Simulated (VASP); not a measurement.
# YSn3 (Fm-3m) in VASP: single point with PBEsol

Aim: the single point of YSn3 with PBEsol.

Everything below comes from runs of VASP 6.6.1. Logs are shortened: lines on timing, memory, paths and dates and some standing lists are left out, and cuts for length are marked.

## 1. The cell of the first run

The structure is cubic, space group Fm-3m (No. 225). Conventional cell: a = 7.537 Å, b = 7.537 Å, c = 7.537 Å, α = 90.00°, β = 90.00°, γ = 90.00°. Y (site symmetry m-3m) has 14 Sn at 3.26 to 3.77 Å within 4.3 Å. Sn (site symmetry m-3m) has 8 Sn at 3.26 Å and 6 Y at 3.77 Å within 4.3 Å. Sn (site symmetry -43m) has 4 Y at 3.26 Å and 10 Sn at 3.26 to 3.77 Å within 4.3 Å.

## 2. Single point, PBEsol

INCAR reads:

```
SYSTEM = YSn3
PREC = Accurate
ENCUT = 500
EDIFF = 1E-6
ISMEAR = -1
SIGMA = 0.1
LREAL = .False.
LASPH = .True.
NELM = 120
ALGO = Normal
ISIF = 2
LWAVE = .False.
LCHARG = .True.
GGA = PS
LELF = .True.
LVHAR = .True.
NBANDS = 34
GGA_COMPAT = .False.
```

KPOINTS reads:

```
Automatic mesh
0
Gamma
  4 4 4
  0 0 0
```

POSCAR reads:

```
YSn3
1.0
    0.0000000000      3.7685575838      3.7685575838
    3.7685575838      0.0000000000      3.7685575838
    3.7685575838      3.7685575838      0.0000000000
Y Sn
1 3
Direct
    0.0000000000      0.0000000000      0.0000000000
    0.5000000000      0.5000000000      0.5000000000
    0.2500000000      0.2500000000      0.2500000000
    0.7500000000      0.7500000000      0.7500000000
```

Potentials or basis: VASP PAW PBE potentials, release 64 (Y_sv, Sn_d).

On the command line:

```bash
$ cat potpaw_PBE.64/Y_sv/POTCAR potpaw_PBE.64/Sn_d/POTCAR > POTCAR
$ mpirun -np 1 vasp_std > vasp.out
```

OUTCAR:

```text
SYSTEM = YSn3
   PREC = Accurate
   ENCUT = 500
   EDIFF = 1E-6
   ISMEAR = -1
   LREAL = .False.
   LASPH = .True.
   NELM = 120
   ISIF = 2
   GGA = PS

 ion  position               nearest neighbor table
   1  0.000  0.000  0.000-   4 3.26   4 3.26   4 3.26   3 3.26   4 3.26   3 3.26   3 3.26   3 3.26
                             2 3.77   2 3.77   2 3.77   2 3.77   2 3.77   2 3.77
   2  0.500  0.500  0.500-   3 3.26   3 3.26   3 3.26   3 3.26   4 3.26   4 3.26   4 3.26   4 3.26
                             1 3.77   1 3.77   1 3.77   1 3.77   1 3.77   1 3.77
   3  0.250  0.250  0.250-   1 3.26   1 3.26   1 3.26   1 3.26   2 3.26   2 3.26   2 3.26   2 3.26

   4  0.750  0.750  0.750-   2 3.26   2 3.26   2 3.26   1 3.26   2 3.26   1 3.26   1 3.26   1 3.26

  LATTYP: Found a face centered cubic cell.
 ALAT       =     7.5371151676

  Lattice vectors:

 A1 = (   0.0000000000,   3.7685575838,   3.7685575838)
 A2 = (   3.7685575838,   0.0000000000,   3.7685575838)
 A3 = (   3.7685575838,   3.7685575838,   0.0000000000)

Analysis of symmetry for initial positions (statically):
=====================================================================
 Subroutine PRICEL returns:
 Original cell was already a primitive cell.

 Routine SETGRP: Setting up the symmetry group for a
 face centered cubic supercell.

 Subroutine GETGRP returns: Found 48 space group operations
 (whereof 48 operations were pure point group operations)
 out of a pool of 48 trial point group operations.

The static configuration has the point symmetry O_h .

Analysis of symmetry for dynamics (positions and initial velocities):
=====================================================================
 Subroutine PRICEL returns:
 Original cell was already a primitive cell.

 Routine SETGRP: Setting up the symmetry group for a
 face centered cubic supercell.

 Subroutine GETGRP returns: Found 48 space group operations
 (whereof 48 operations were pure point group operations)
 out of a pool of 48 trial point group operations.

The dynamic configuration has the point symmetry O_h .

 Subroutine INISYM returns: Found 48 space group operations
 (whereof 48 operations are pure point group operations),
 and found     1 'primitive' translations

----------------------------------------------------------------------------------------

                                     Primitive cell

  volume of cell :     107.0423

  direct lattice vectors                    reciprocal lattice vectors
     0.000000000  3.768557584  3.768557584    -0.132676757  0.132676757  0.132676757
     3.768557584  0.000000000  3.768557584     0.132676757 -0.132676757  0.132676757
     3.768557584  3.768557584  0.000000000     0.132676757  0.132676757 -0.132676757

  length of vectors
     5.329545246  5.329545246  5.329545246     0.229802885  0.229802885  0.229802885

  position of ions in fractional coordinates (direct lattice)
     0.000000000  0.000000000  0.000000000
     0.500000000  0.500000000  0.500000000
     0.250000000  0.250000000  0.250000000
     0.750000000  0.750000000  0.750000000

  ion indices of the primitive-cell ions
   primitive index   ion index
                 1           1
                 2           2
                 3           3
                 4           4

----------------------------------------------------------------------------------------

 KPOINTS: Automatic mesh

Automatic generation of k-mesh.
 Grid dimensions read from file:
 generate k-points for:    4    4    4

 Generating k-lattice:

  Cartesian coordinates                     Fractional coordinates (reciprocal lattice)
    -0.033169189  0.033169189  0.033169189     0.250000000  0.000000000  0.000000000
     0.033169189 -0.033169189  0.033169189     0.000000000  0.250000000  0.000000000
     0.033169189  0.033169189 -0.033169189     0.000000000  0.000000000  0.250000000

  Length of vectors
     0.057450721  0.057450721  0.057450721

  Shift w.r.t. Gamma in fractional coordinates (k-lattice)
     0.000000000  0.000000000  0.000000000

 Subroutine IBZKPT returns following result:
 ===========================================

 Found      8 irreducible k-points:

 Following reciprocal coordinates:
            Coordinates               Weight
  0.000000  0.000000  0.000000      1.000000
  0.250000  0.000000  0.000000      8.000000
  0.500000  0.000000  0.000000      4.000000
  0.250000  0.250000  0.000000      6.000000
  0.500000  0.250000  0.000000     24.000000
 -0.250000  0.250000  0.000000     12.000000
  0.500000  0.500000  0.000000      3.000000
 -0.250000  0.500000  0.250000      6.000000
   k-points           NKPTS =      8   k-points in BZ     NKDIM =      8   number of bands    NBANDS=     34
   number of dos      NEDOS =    301   number of ions     NIONS =      4
   total plane-waves  NPLWV =  64000
   dimension x,y,z NGX =    40 NGY =   40 NGZ =   40
   dimension x,y,z NGXF=    80 NGYF=   80 NGZF=   80
   ions per type =               1   3
   NGX,Y,Z   is equivalent  to a cutoff of  12.48, 12.48, 12.48 a.u.
   NGXF,Y,Z  is equivalent  to a cutoff of  24.95, 24.95, 24.95 a.u.
 SYSTEM =  YSn3
   PREC   = accura    normal or accurate (medium, high low for compatibility)
   ISTART =      0    job   : 0-new  1-cont  2-samecut
   ICHARG =      2    charge: 1-file 2-atom 10-const
   ISPIN  =      1    spin polarized calculation?
   LNONCOLLINEAR =      F non collinear calculations
   LSORBIT =      F    spin-orbit coupling
   LASPH  =      T    aspherical Exc in radial PAW
   ENCUT  =  500.0 eV  36.75 Ry    6.06 a.u.   9.72  9.72  9.72*2*pi/ulx,y,z
   NELM   =    120;   NELMIN=  2; NELMDL= -5     # of ELM steps
   EDIFF  = 0.1E-05   stopping-criterion for ELM
   LREAL  =      F    real-space projection
   EDIFFG = 0.1E-04   stopping-criterion for IOM
   NSW    =      0    number of steps for IOM
   IBRION =     -1    ionic relax: 0-MD 1-quasi-New 2-CG
   NFREE  =      0    steps in history (QN), initial steepest desc. (CG)
   ISIF   =      2    stress and relaxation
   ISYM   =      2    0-nonsym 1-usesym 2-fastsym
   POTIM  = 0.5000    time-step for ionic-motion
   TEBEG  =    0.0;   TEEND  =   0.0 temperature during run
   PSTRESS=    0.0 pullay stress
   NELECT =      53.0000    total number of electrons
   NUPDOWN=      -1.0000    fix difference up-down
   EMIN   =  10.00;   EMAX   =-10.00  energy-range for DOS
   EFERMI =   0.00;   METHOD = LEGACY
   ISMEAR =    -1;   SIGMA  =   0.10  broadening in eV -4-tet -1-fermi 0-gaus
   EFERMI_NEDOS =   21; number of points for ismear=-14 and -15
   IALGO  =     38    algorithm
   IMIX   =      4    mixing-type and parameters
     AMIX     =   0.40;   BMIX     =  1.00
     AMIX_MAG =   1.60;   BMIX_MAG =  1.00
  volume/ion in A,a.u.               =      26.76       180.59
  Fermi-wavevector in a.u.,A,eV,Ry     =   1.295135  2.447450 22.822060  1.677374
  Thomas-Fermi vector in A             =   2.426674
   LORBIT       =      0    0 simple, 1 ext, 2 COOP (PROOUT), +10 PAW based schemes
   GGA     = PS    functional components
   LHFCALC =     F    Hartree Fock is set to
   AEXX    =    0.0000 exact exchange contribution
   IVDW    =     0    specifies the selected vdW correction
   LEPSILON=     F    determine dielectric tensor
   LRPA    =     F    only Hartree local field effects (RPA)
 non-spin polarized calculation
  energy-cutoff  :      500.00
  volume of cell :      107.04
 maximum number of plane-waves:      2764
 NGX is ok and might be reduce to    40
   NGX = 19   NGY = 19   NGZ = 19

 number of electron      53.0000011 magnetization

 Free energy of the ion-electron system (eV)
  ---------------------------------------------------
  ext. energy  EPLUGINS =         0.00000000
  ---------------------------------------------------
  free energy    TOTEN  =       -20.56957275 eV

  energy without entropy =      -20.47830400  energy(sigma->0) =      -20.52393837

 E-fermi :   7.1663     XC(G=0): -10.5176

 val. band max:        7.1569233014   @ k =   0.5000   0.2500   0.0000
 cond. band min:       7.5442301064   @ k =  -0.2500   0.5000   0.2500
 fundamental gap:      0.3873068050
 Fermi energy:         7.1662514166

 k-point     1 :       0.0000    0.0000    0.0000
  band No.  band energies     occupation
      1     -35.9758      2.00000
      2     -16.0086      2.00000
      3     -16.0086      2.00000
      4     -16.0086      2.00000
      5     -14.0708      2.00000
      6     -14.0708      2.00000
[... 26 lines left out ...]
     33       9.3448      0.00000
     34      12.1716      0.00000

 k-point     2 :       0.2500    0.0000    0.0000
  band No.  band energies     occupation
      1     -35.9757      2.00000
      2     -16.0084      2.00000
      3     -16.0084      2.00000
      4     -16.0081      2.00000
      5     -14.0759      2.00000
      6     -14.0759      2.00000
[... 26 lines left out ...]
     33       9.4447      0.00000
     34      12.4219      0.00000

 k-point     3 :       0.5000    0.0000    0.0000
  band No.  band energies     occupation
      1     -35.9756      2.00000
      2     -16.0082      2.00000
      3     -16.0082      2.00000
      4     -16.0076      2.00000
      5     -14.0812      2.00000
      6     -14.0812      2.00000
[... 26 lines left out ...]
     33      10.8275      0.00000
     34      11.4904      0.00000

 k-point     4 :       0.2500    0.2500    0.0000
  band No.  band energies     occupation
      1     -35.9757      2.00000
      2     -16.0099      2.00000
      3     -16.0068      2.00000
      4     -16.0068      2.00000
      5     -14.0792      2.00000
      6     -14.0792      2.00000
[... 26 lines left out ...]
     33      10.7137      0.00000
     34      12.0907      0.00000

 k-point     5 :       0.5000    0.2500    0.0000
  band No.  band energies     occupation
      1     -35.9755      2.00000
      2     -16.0083      2.00000
      3     -16.0065      2.00000
      4     -16.0063      2.00000
      5     -14.0847      2.00000
      6     -14.0810      2.00000
[... 26 lines left out ...]
     33      10.9316      0.00000
     34      11.8749      0.00000

 k-point     6 :      -0.2500    0.2500    0.0000
  band No.  band energies     occupation
      1     -35.9756      2.00000
      2     -16.0082      2.00000
      3     -16.0078      2.00000
      4     -16.0068      2.00000
      5     -14.0813      2.00000
      6     -14.0788      2.00000
[... 26 lines left out ...]
     33      11.0955      0.00000
     34      11.5089      0.00000

 k-point     7 :       0.5000    0.5000    0.0000
  band No.  band energies     occupation
      1     -35.9755      2.00000
      2     -16.0086      2.00000
      3     -16.0049      2.00000
      4     -16.0049      2.00000
      5     -14.0882      2.00000
      6     -14.0882      2.00000
[... 26 lines left out ...]
     33      11.2724      0.00000
     34      11.2724      0.00000

 k-point     8 :      -0.2500    0.5000    0.2500
  band No.  band energies     occupation
      1     -35.9755      2.00000
      2     -16.0068      2.00000
      3     -16.0068      2.00000
      4     -16.0060      2.00000
      5     -14.0869      2.00000
      6     -14.0725      2.00000
[... 26 lines left out ...]
     33      10.8955      0.00000
     34      12.1150      0.00000

------------------------ aborting loop because EDIFF is reached ----------------------------------------

  FORCE on cell =-STRESS in cart. coord.  units (eV):
  Direction    XX          YY          ZZ          XY          YZ          ZX
  --------------------------------------------------------------------------------------
  -------------------------------------------------------------------------------------
  Total       -0.0533751     -0.0533751     -0.0533751      0.0000000      0.0000000      0.0000000
  in kB       -0.7989022     -0.7989022     -0.7989022      0.0000000      0.0000000      0.0000000
  external PRESSURE =      -0.7989022 kB  Pullay stress =       0.0000000 kB

 VOLUME and BASIS-vectors are now :
 -----------------------------------------------------------------------------
  energy-cutoff  :      500.00
  volume of cell :      107.04
      direct lattice vectors                 reciprocal lattice vectors
     0.000000000  3.768557584  3.768557584    -0.132676757  0.132676757  0.132676757
     3.768557584  0.000000000  3.768557584     0.132676757 -0.132676757  0.132676757
     3.768557584  3.768557584  0.000000000     0.132676757  0.132676757 -0.132676757

 POSITION                                       TOTAL-FORCE (eV/Angst)
 -----------------------------------------------------------------------------------
      0.00000      0.00000      0.00000         0.000000     -0.000000     -0.000000
      3.76856      3.76856      3.76856         0.000000     -0.000000     -0.000000
      1.88428      1.88428      1.88428         0.000000      0.000000      0.000000
      5.65284      5.65284      5.65284        -0.000000     -0.000000     -0.000000
 -----------------------------------------------------------------------------------
    total drift:                               -0.000000     -0.000000      0.000000

  FREE ENERGIE OF THE ION-ELECTRON SYSTEM (eV)
  ---------------------------------------------------
  free  energy   TOTEN  =       -20.5695727467 eV

  energy  without entropy=      -20.4783039993  energy(sigma->0) =      -20.52393837
```

It took 54 s on 1 thread of Intel Xeon 8481C, shared host; peak memory 0.25 GiB.

Results:

```
Free energy            : -20.5696 eV
Pressure               : -0.1 GPa
Band gap on the k mesh : zero (an odd number of electrons rules out a gap without spin polarisation)
```

Caveat: the k points lie up to 0.36 Å⁻¹ apart, too coarse for converged energies and pressures of a metal; the PAW data sets were made with another functional, which shifts forces and pressure a little; spin-orbit coupling is left out, which moves the levels of the heavy elements.

The gap in the log of VASP goes by the Fermi energy; the results here count the filled bands.